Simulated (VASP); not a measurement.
# LuAgO2 (R-3m) in VASP: further runs

LuAgO2 is run at these levels: r2SCAN; tasks: single point.

Everything below comes from runs of VASP 6.6.1. Logs are shortened: lines on timing, memory, paths and dates and some standing lists are left out, and cuts for length are marked.

### Step 1. The cell of the first run

Symmetry: R-3m, No. 166, trigonal system. Conventional cell: a = 3.424 Å, b = 3.424 Å, c = 18.756 Å, α = 90.00°, β = 90.00°, γ = 120.00°. Lu (site symmetry -3m) has 6 O at 2.24 Å within 3.0 Å. Within 2.8 Å of Ag (site symmetry -3m) lie 2 O at 2.08 Å. O (site symmetry 3m) has 1 Ag at 2.08 Å and 3 Lu at 2.24 Å and 3 O at 2.88 Å within 2.9 Å.

### Step 2. Single point, r2SCAN

POSCAR

```
LuAgO2
1.0
    1.7120266168      0.9884390281      6.2520550606
   -1.7120266168      0.9884390281      6.2520550606
    0.0000000000     -1.9768780561      6.2520550606
Lu Ag O
1 1 2
Direct
    0.5000000000      0.5000000000      0.5000000000
    0.0000000000      0.0000000000      0.0000000000
    0.8891709002      0.8891709002      0.8891709002
    0.1108290998      0.1108290998      0.1108290998
```

INCAR.step1

```
SYSTEM = LuAgO2
PREC = Accurate
ENCUT = 520
ISMEAR = 0
SIGMA = 0.01
LREAL = .FALSE.
LASPH = .TRUE.
NELM = 60
NBANDS = 32
GGA = PE
ALGO = Normal
EDIFF = 1E-4
LWAVE = .TRUE.
LCHARG = .FALSE.
```

INCAR.step2

```
SYSTEM = LuAgO2
PREC = Accurate
ENCUT = 520
EDIFF = 1E-7
ISMEAR = 0
SIGMA = 0.01
LREAL = .FALSE.
LASPH = .TRUE.
NELM = 60
ALGO = Normal
ISIF = 2
LWAVE = .FALSE.
LCHARG = .FALSE.
METAGGA = R2SCAN
LMIXTAU = .TRUE.
NBANDS = 32
ISTART = 1
```

KPOINTS

```
Automatic mesh
0
G
  8 8 8
  0 0 0
```

Potentials or basis: VASP PAW PBE potentials, release 64 (Lu, Ag, O).

On the command line:

```bash
$ cat potpaw_PBE.64/Lu/POTCAR potpaw_PBE.64/Ag/POTCAR potpaw_PBE.64/O/POTCAR > POTCAR
$ cp INCAR.step1 INCAR
$ mpirun -np 1 vasp_std > vasp.out
$ cp INCAR.step2 INCAR
$ mpirun -np 1 vasp_std > vasp.out
```

OUTCAR:

```text
SYSTEM = LuAgO2
   PREC = Accurate
   ENCUT = 520
   EDIFF = 1E-7
   ISMEAR = 0
   LREAL = .FALSE.
   LASPH = .TRUE.
   NELM = 60
   ISIF = 2
   METAGGA = R2SCAN
   ISTART = 1

 ion  position               nearest neighbor table
   1  0.500  0.500  0.500-   4 2.24   4 2.24   3 2.24   3 2.24   4 2.24   3 2.24   2 3.70   2 3.70
                             2 3.70   2 3.70   2 3.70   2 3.70
   2  0.000  0.000  0.000-   3 2.08   4 2.08   1 3.70   1 3.70   1 3.70   1 3.70   1 3.70   1 3.70

   3  0.889  0.889  0.889-   2 2.08   1 2.24   1 2.24   1 2.24
   4  0.111  0.111  0.111-   2 2.08   1 2.24   1 2.24   1 2.24

  LATTYP: Found a trigonal (rhomboedric) cell.
 ALAT       =     6.5571517696
 COS(alpha) =     0.8636608605

  Lattice vectors:

 A1 = (   1.7120266168,   0.9884390281,   6.2520550606)
 A2 = (  -1.7120266168,   0.9884390281,   6.2520550606)
 A3 = (   0.0000000000,  -1.9768780561,   6.2520550606)

Analysis of symmetry for initial positions (statically):
=====================================================================
 Subroutine PRICEL returns:
 Original cell was already a primitive cell.

 Routine SETGRP: Setting up the symmetry group for a
 trigonal (rhombohedral) supercell.

 Subroutine GETGRP returns: Found 12 space group operations
 (whereof 12 operations were pure point group operations)
 out of a pool of 12 trial point group operations.

The static configuration has the point symmetry D_3d.

Analysis of symmetry for dynamics (positions and initial velocities):
=====================================================================
 Subroutine PRICEL returns:
 Original cell was already a primitive cell.

 Routine SETGRP: Setting up the symmetry group for a
 trigonal (rhombohedral) supercell.

 Subroutine GETGRP returns: Found 12 space group operations
 (whereof 12 operations were pure point group operations)
 out of a pool of 12 trial point group operations.

The dynamic configuration has the point symmetry D_3d.

 Subroutine INISYM returns: Found 12 space group operations
 (whereof 12 operations are pure point group operations),
 and found     1 'primitive' translations

----------------------------------------------------------------------------------------

                                     Primitive cell

  volume of cell :      63.4796

  direct lattice vectors                    reciprocal lattice vectors
     1.712026617  0.988439028  6.252055061     0.292051534  0.168616032  0.053315803
    -1.712026617  0.988439028  6.252055061    -0.292051534  0.168616032  0.053315803
     0.000000000 -1.976878056  6.252055061     0.000000000 -0.337232064  0.053315803

  length of vectors
     6.557151770  6.557151770  6.557151770     0.341420620  0.341420620  0.341420620

  position of ions in fractional coordinates (direct lattice)
     0.500000000  0.500000000  0.500000000
     0.000000000  0.000000000  0.000000000
     0.889170900  0.889170900  0.889170900
     0.110829100  0.110829100  0.110829100

  ion indices of the primitive-cell ions
   primitive index   ion index
                 1           1
                 2           2
                 3           3
                 4           4

----------------------------------------------------------------------------------------

 KPOINTS: Automatic mesh

Automatic generation of k-mesh.
 Grid dimensions read from file:
 generate k-points for:    8    8    8

 Generating k-lattice:

  Cartesian coordinates                     Fractional coordinates (reciprocal lattice)
     0.036506442  0.021077004  0.006664475     0.125000000  0.000000000  0.000000000
    -0.036506442  0.021077004  0.006664475     0.000000000  0.125000000  0.000000000
     0.000000000 -0.042154008  0.006664475     0.000000000  0.000000000  0.125000000

  Length of vectors
     0.042677577  0.042677577  0.042677577

  Shift w.r.t. Gamma in fractional coordinates (k-lattice)
     0.000000000  0.000000000  0.000000000

 Subroutine IBZKPT returns following result:
 ===========================================

 Found     65 irreducible k-points:

 Following reciprocal coordinates:
            Coordinates               Weight
  0.000000  0.000000  0.000000      1.000000
  0.125000  0.000000  0.000000      6.000000
  0.250000  0.000000  0.000000      6.000000
  0.375000  0.000000  0.000000      6.000000
  0.500000  0.000000  0.000000      3.000000
  0.125000  0.125000  0.000000      6.000000
[... 16 lines left out ...]
  0.250000  0.125000  0.125000      6.000000
  0.375000  0.125000  0.125000      6.000000
 [... further k-points ...]
   k-points           NKPTS =     65   k-points in BZ     NKDIM =     65   number of bands    NBANDS=     32
   number of dos      NEDOS =    301   number of ions     NIONS =      4
   total plane-waves  NPLWV = 125000
   dimension x,y,z NGX =    50 NGY =   50 NGZ =   50
   dimension x,y,z NGXF=   100 NGYF=  100 NGZF=  100
   ions per type =               1   1   2
   NGX,Y,Z   is equivalent  to a cutoff of  12.68, 12.68, 12.68 a.u.
   NGXF,Y,Z  is equivalent  to a cutoff of  25.35, 25.35, 25.35 a.u.
 SYSTEM =  LuAgO2
   PREC   = accura    normal or accurate (medium, high low for compatibility)
   ISTART =      1    job   : 0-new  1-cont  2-samecut
   ICHARG =      0    charge: 1-file 2-atom 10-const
   ISPIN  =      1    spin polarized calculation?
   LNONCOLLINEAR =      F non collinear calculations
   LSORBIT =      F    spin-orbit coupling
   LASPH  =      T    aspherical Exc in radial PAW
   ENCUT  =  520.0 eV  38.22 Ry    6.18 a.u.  12.19 12.19 12.19*2*pi/ulx,y,z
   NELM   =     60;   NELMIN=  2; NELMDL=  0     # of ELM steps
   EDIFF  = 0.1E-06   stopping-criterion for ELM
   LREAL  =      F    real-space projection
   EDIFFG = 0.1E-05   stopping-criterion for IOM
   NSW    =      0    number of steps for IOM
   IBRION =     -1    ionic relax: 0-MD 1-quasi-New 2-CG
   NFREE  =      0    steps in history (QN), initial steepest desc. (CG)
   ISIF   =      2    stress and relaxation
   ISYM   =      2    0-nonsym 1-usesym 2-fastsym
   POTIM  = 0.5000    time-step for ionic-motion
   TEBEG  =    0.0;   TEEND  =   0.0 temperature during run
   PSTRESS=    0.0 pullay stress
   NELECT =      48.0000    total number of electrons
   NUPDOWN=      -1.0000    fix difference up-down
   EMIN   =  10.00;   EMAX   =-10.00  energy-range for DOS
   EFERMI =   0.00;   METHOD = LEGACY
   ISMEAR =     0;   SIGMA  =   0.01  broadening in eV -4-tet -1-fermi 0-gaus
   EFERMI_NEDOS =   21; number of points for ismear=-14 and -15
   IALGO  =     38    algorithm
   IMIX   =      4    mixing-type and parameters
     AMIX     =   0.40;   BMIX     =  1.00
     AMIX_MAG =   1.60;   BMIX_MAG =  1.00
  volume/ion in A,a.u.               =      15.87       107.10
  Fermi-wavevector in a.u.,A,eV,Ry     =   1.491456  2.818443 30.265355  2.224441
  Thomas-Fermi vector in A             =   2.604109
   LORBIT       =      0    0 simple, 1 ext, 2 COOP (PROOUT), +10 PAW based schemes
   METAGGA = R2SCAN    functional components
   LHFCALC =     F    Hartree Fock is set to
   AEXX    =    0.0000 exact exchange contribution
   IVDW    =     0    specifies the selected vdW correction
   LEPSILON=     F    determine dielectric tensor
   LRPA    =     F    only Hartree local field effects (RPA)
 non-spin polarized calculation
 Gauss-broadening in eV      SIGMA  =   0.01
  energy-cutoff  :      520.00
  volume of cell :       63.48
 maximum number of plane-waves:      1732
 NGX is ok and might be reduce to    50
   NGX = 25   NGY = 25   NGZ = 25

 number of electron      47.9999997 magnetization

 Free energy of the ion-electron system (eV)
  ---------------------------------------------------
  ext. energy  EPLUGINS =         0.00000000
  ---------------------------------------------------
  free energy    TOTEN  =       -81.29288231 eV

  energy without entropy =      -81.29288231  energy(sigma->0) =      -81.29288231

 E-fermi :   2.1436     XC(G=0): -11.4181

 val. band max:        2.0333786397   @ k =   0.5000   0.0000   0.0000
 cond. band min:       4.4806601595   @ k =   0.0000   0.0000   0.0000
 fundamental gap:      2.4472815199
 Fermi energy:         2.1436108778

 k-point     1 :       0.0000    0.0000    0.0000
  band No.  band energies     occupation
      1     -53.2566      2.00000
      2     -23.6649      2.00000
      3     -23.1253      2.00000
      4     -23.1253      2.00000
      5     -16.4807      2.00000
      6     -15.2064      2.00000
[... 24 lines left out ...]
     31      13.0358      0.00000
     32      13.0358      0.00000

 k-point     2 :       0.1250    0.0000    0.0000
  band No.  band energies     occupation
      1     -53.2524      2.00000
      2     -23.6327      2.00000
      3     -23.2579      2.00000
      4     -23.1443      2.00000
      5     -16.2999      2.00000
      6     -15.2984      2.00000
[... 24 lines left out ...]
     31      13.0612      0.00000
     32      13.1615      0.00000

 k-point     3 :       0.2500    0.0000    0.0000
  band No.  band energies     occupation
      1     -53.2423      2.00000
      2     -23.5933      2.00000
      3     -23.5127      2.00000
      4     -23.1898      2.00000
      5     -15.9241      2.00000
      6     -15.4795      2.00000
[... 24 lines left out ...]
     31      13.1732      0.00000
     32      13.3005      0.00000

 k-point     4 :       0.3750    0.0000    0.0000
  band No.  band energies     occupation
      1     -53.2322      2.00000
      2     -23.8352      2.00000
      3     -23.4551      2.00000
      4     -23.2347      2.00000
      5     -15.8744      2.00000
      6     -15.3562      2.00000
[... 654 lines left out ...]
     31      13.0066      0.00000
     32      13.0066      0.00000

 k-point    23 :       0.2500    0.1250    0.1250
  band No.  band energies     occupation
      1     -53.2524      2.00000
      2     -23.6334      2.00000
      3     -23.2578      2.00000
      4     -23.1443      2.00000
      5     -16.2707      2.00000
      6     -15.3342      2.00000
[... 24 lines left out ...]
     31      13.0120      0.00000
     32      13.1526      0.00000

 k-point    24 :       0.3750    0.1250    0.1250
  band No.  band energies     occupation
      1     -53.2423      2.00000
      2     -23.5939      2.00000
      3     -23.5125      2.00000
      4     -23.1898      2.00000
      5     -15.8718      2.00000
      6     -15.5368      2.00000
[... 24 lines left out ...]
     31      13.0973      0.00000
     32      13.2101      0.00000

 [... further k-points ...]

------------------------ aborting loop because EDIFF is reached ----------------------------------------

  FORCE on cell =-STRESS in cart. coord.  units (eV):
  Direction    XX          YY          ZZ          XY          YZ          ZX
  --------------------------------------------------------------------------------------
  -------------------------------------------------------------------------------------
  Total       -0.3880455     -0.3880455     -0.6226388      0.0000000     -0.0000000      0.0000000
  in kB       -9.7939701     -9.7939701    -15.7149247      0.0000000     -0.0000000      0.0000000
  external PRESSURE =     -11.7676217 kB  Pullay stress =       0.0000000 kB

 VOLUME and BASIS-vectors are now :
 -----------------------------------------------------------------------------
  energy-cutoff  :      520.00
  volume of cell :       63.48
      direct lattice vectors                 reciprocal lattice vectors
     1.712026617  0.988439028  6.252055061     0.292051534  0.168616032  0.053315803
    -1.712026617  0.988439028  6.252055061    -0.292051534  0.168616032  0.053315803
     0.000000000 -1.976878056  6.252055061     0.000000000 -0.337232064  0.053315803

 POSITION                                       TOTAL-FORCE (eV/Angst)
 -----------------------------------------------------------------------------------
      0.00000      0.00000      9.37808         0.000000     -0.000000      0.000000
      0.00000      0.00000      0.00000        -0.000000     -0.000000      0.000000
      0.00000      0.00000     16.67744        -0.000000      0.000000      0.116201
      0.00000      0.00000      2.07873        -0.000000     -0.000000     -0.116201
 -----------------------------------------------------------------------------------
    total drift:                               -0.000000     -0.000000     -0.000000

  FREE ENERGIE OF THE ION-ELECTRON SYSTEM (eV)
  ---------------------------------------------------
  free  energy   TOTEN  =       -81.2928823062 eV

  energy  without entropy=      -81.2928823062  energy(sigma->0) =      -81.29288231
```

Run time: 15 min. Hardware: 1 thread of Intel Xeon 6975P-C (Granite Rapids), shared host; peak memory 0.5 GiB.

Results:

| Property | Result |
| --- | --- |
| Free energy | -81.2929 eV |
| Pressure | -1.2 GPa |
| Largest force | 0.116 eV/Å |
| Band gap on the k mesh | 2.45 eV (least direct gap 3.24 eV) |

Forces on the atoms (eV/Å):
```
Lu   0.000  0.000  0.000
Ag   0.000  0.000  0.000
O    0.000  0.000  0.116
O    0.000  0.000 -0.116
```

Caveat: the PAW data sets were made with another functional, which shifts forces and pressure a little; spin-orbit coupling is left out, which moves the levels of the heavy elements. A k mesh can miss the band edges.

### Step 3. Single point, r2SCAN

POSCAR is that of step 2.

INCAR.step1

```
PREC = Accurate
ENCUT = 520
ISMEAR = 0
SIGMA = 0.01
LREAL = F
LASPH = T
NELM = 60
NBANDS = 32
GGA = PE
ALGO = Normal
EDIFF = 1E-4
LWAVE = T
LCHARG = F
```

INCAR.step2

```
PREC = Accurate
ENCUT = 520
EDIFF = 1E-6
ISMEAR = 0
SIGMA = 0.01
LREAL = F
LASPH = T
NELM = 60
ALGO = Normal
ISIF = 2
LWAVE = F
LCHARG = F
METAGGA = R2SCAN
LMIXTAU = T
NBANDS = 32
ISTART = 1
```

KPOINTS

```
regular mesh
0
Gamma
  8 8 8
```

Potentials or basis: VASP PAW PBE potentials, release 64 (Lu, Ag, O).

On the command line:

```bash
$ cat potpaw_PBE.64/Lu/POTCAR potpaw_PBE.64/Ag/POTCAR potpaw_PBE.64/O/POTCAR > POTCAR
$ cp INCAR.step1 INCAR
$ mpirun -np 1 vasp_std > vasp.out
$ cp INCAR.step2 INCAR
$ mpirun -np 1 vasp_std > vasp.out
```

Wall time 13 min (1 thread of Intel Xeon 6975P-C (Granite Rapids), shared host); peak memory 0.5 GiB.

Results (log left out):

```yaml
Free_energy: -81.2929 eV
Pressure: -1.2 GPa
Largest_force: 0.116 eV/Å
Band_gap_on_the_k_mesh: 2.45 eV (least direct gap 3.24 eV)
```

Forces on the atoms (eV/Å):
```
Lu   0.000  0.000  0.000
Ag   0.000  0.000  0.000
O    0.000  0.000  0.116
O    0.000  0.000 -0.116
```

Stress tensor (GPa, compression positive):
```
-1.02  0.00  0.00
 0.00 -1.02  0.00
 0.00  0.00 -1.61
```

Levels at points of the mesh, in eV from the valence-band top:
| k point | band 22 | band 23 | band 24 | band 25 | band 26 | band 27 |
| --- | --- | --- | --- | --- | --- | --- |
| (0.00, 0.00, 0.00) | -1.33 | -0.79 | -0.79 | 2.45 | 6.65 | 6.65 |
| (0.50, 0.00, 0.00) | -0.89 | -0.68 | 0.00 | 3.49 | 5.54 | 6.29 |
| (0.50, 0.50, 0.00) | -1.40 | -1.34 | -0.30 | 3.98 | 5.51 | 6.24 |
| (0.50, 0.50, 0.50) | -1.88 | -0.23 | -0.23 | 3.97 | 4.50 | 6.60 |

Caveat: the PAW data sets were made with another functional, which shifts forces and pressure a little; spin-orbit coupling is left out, which moves the levels of the heavy elements.
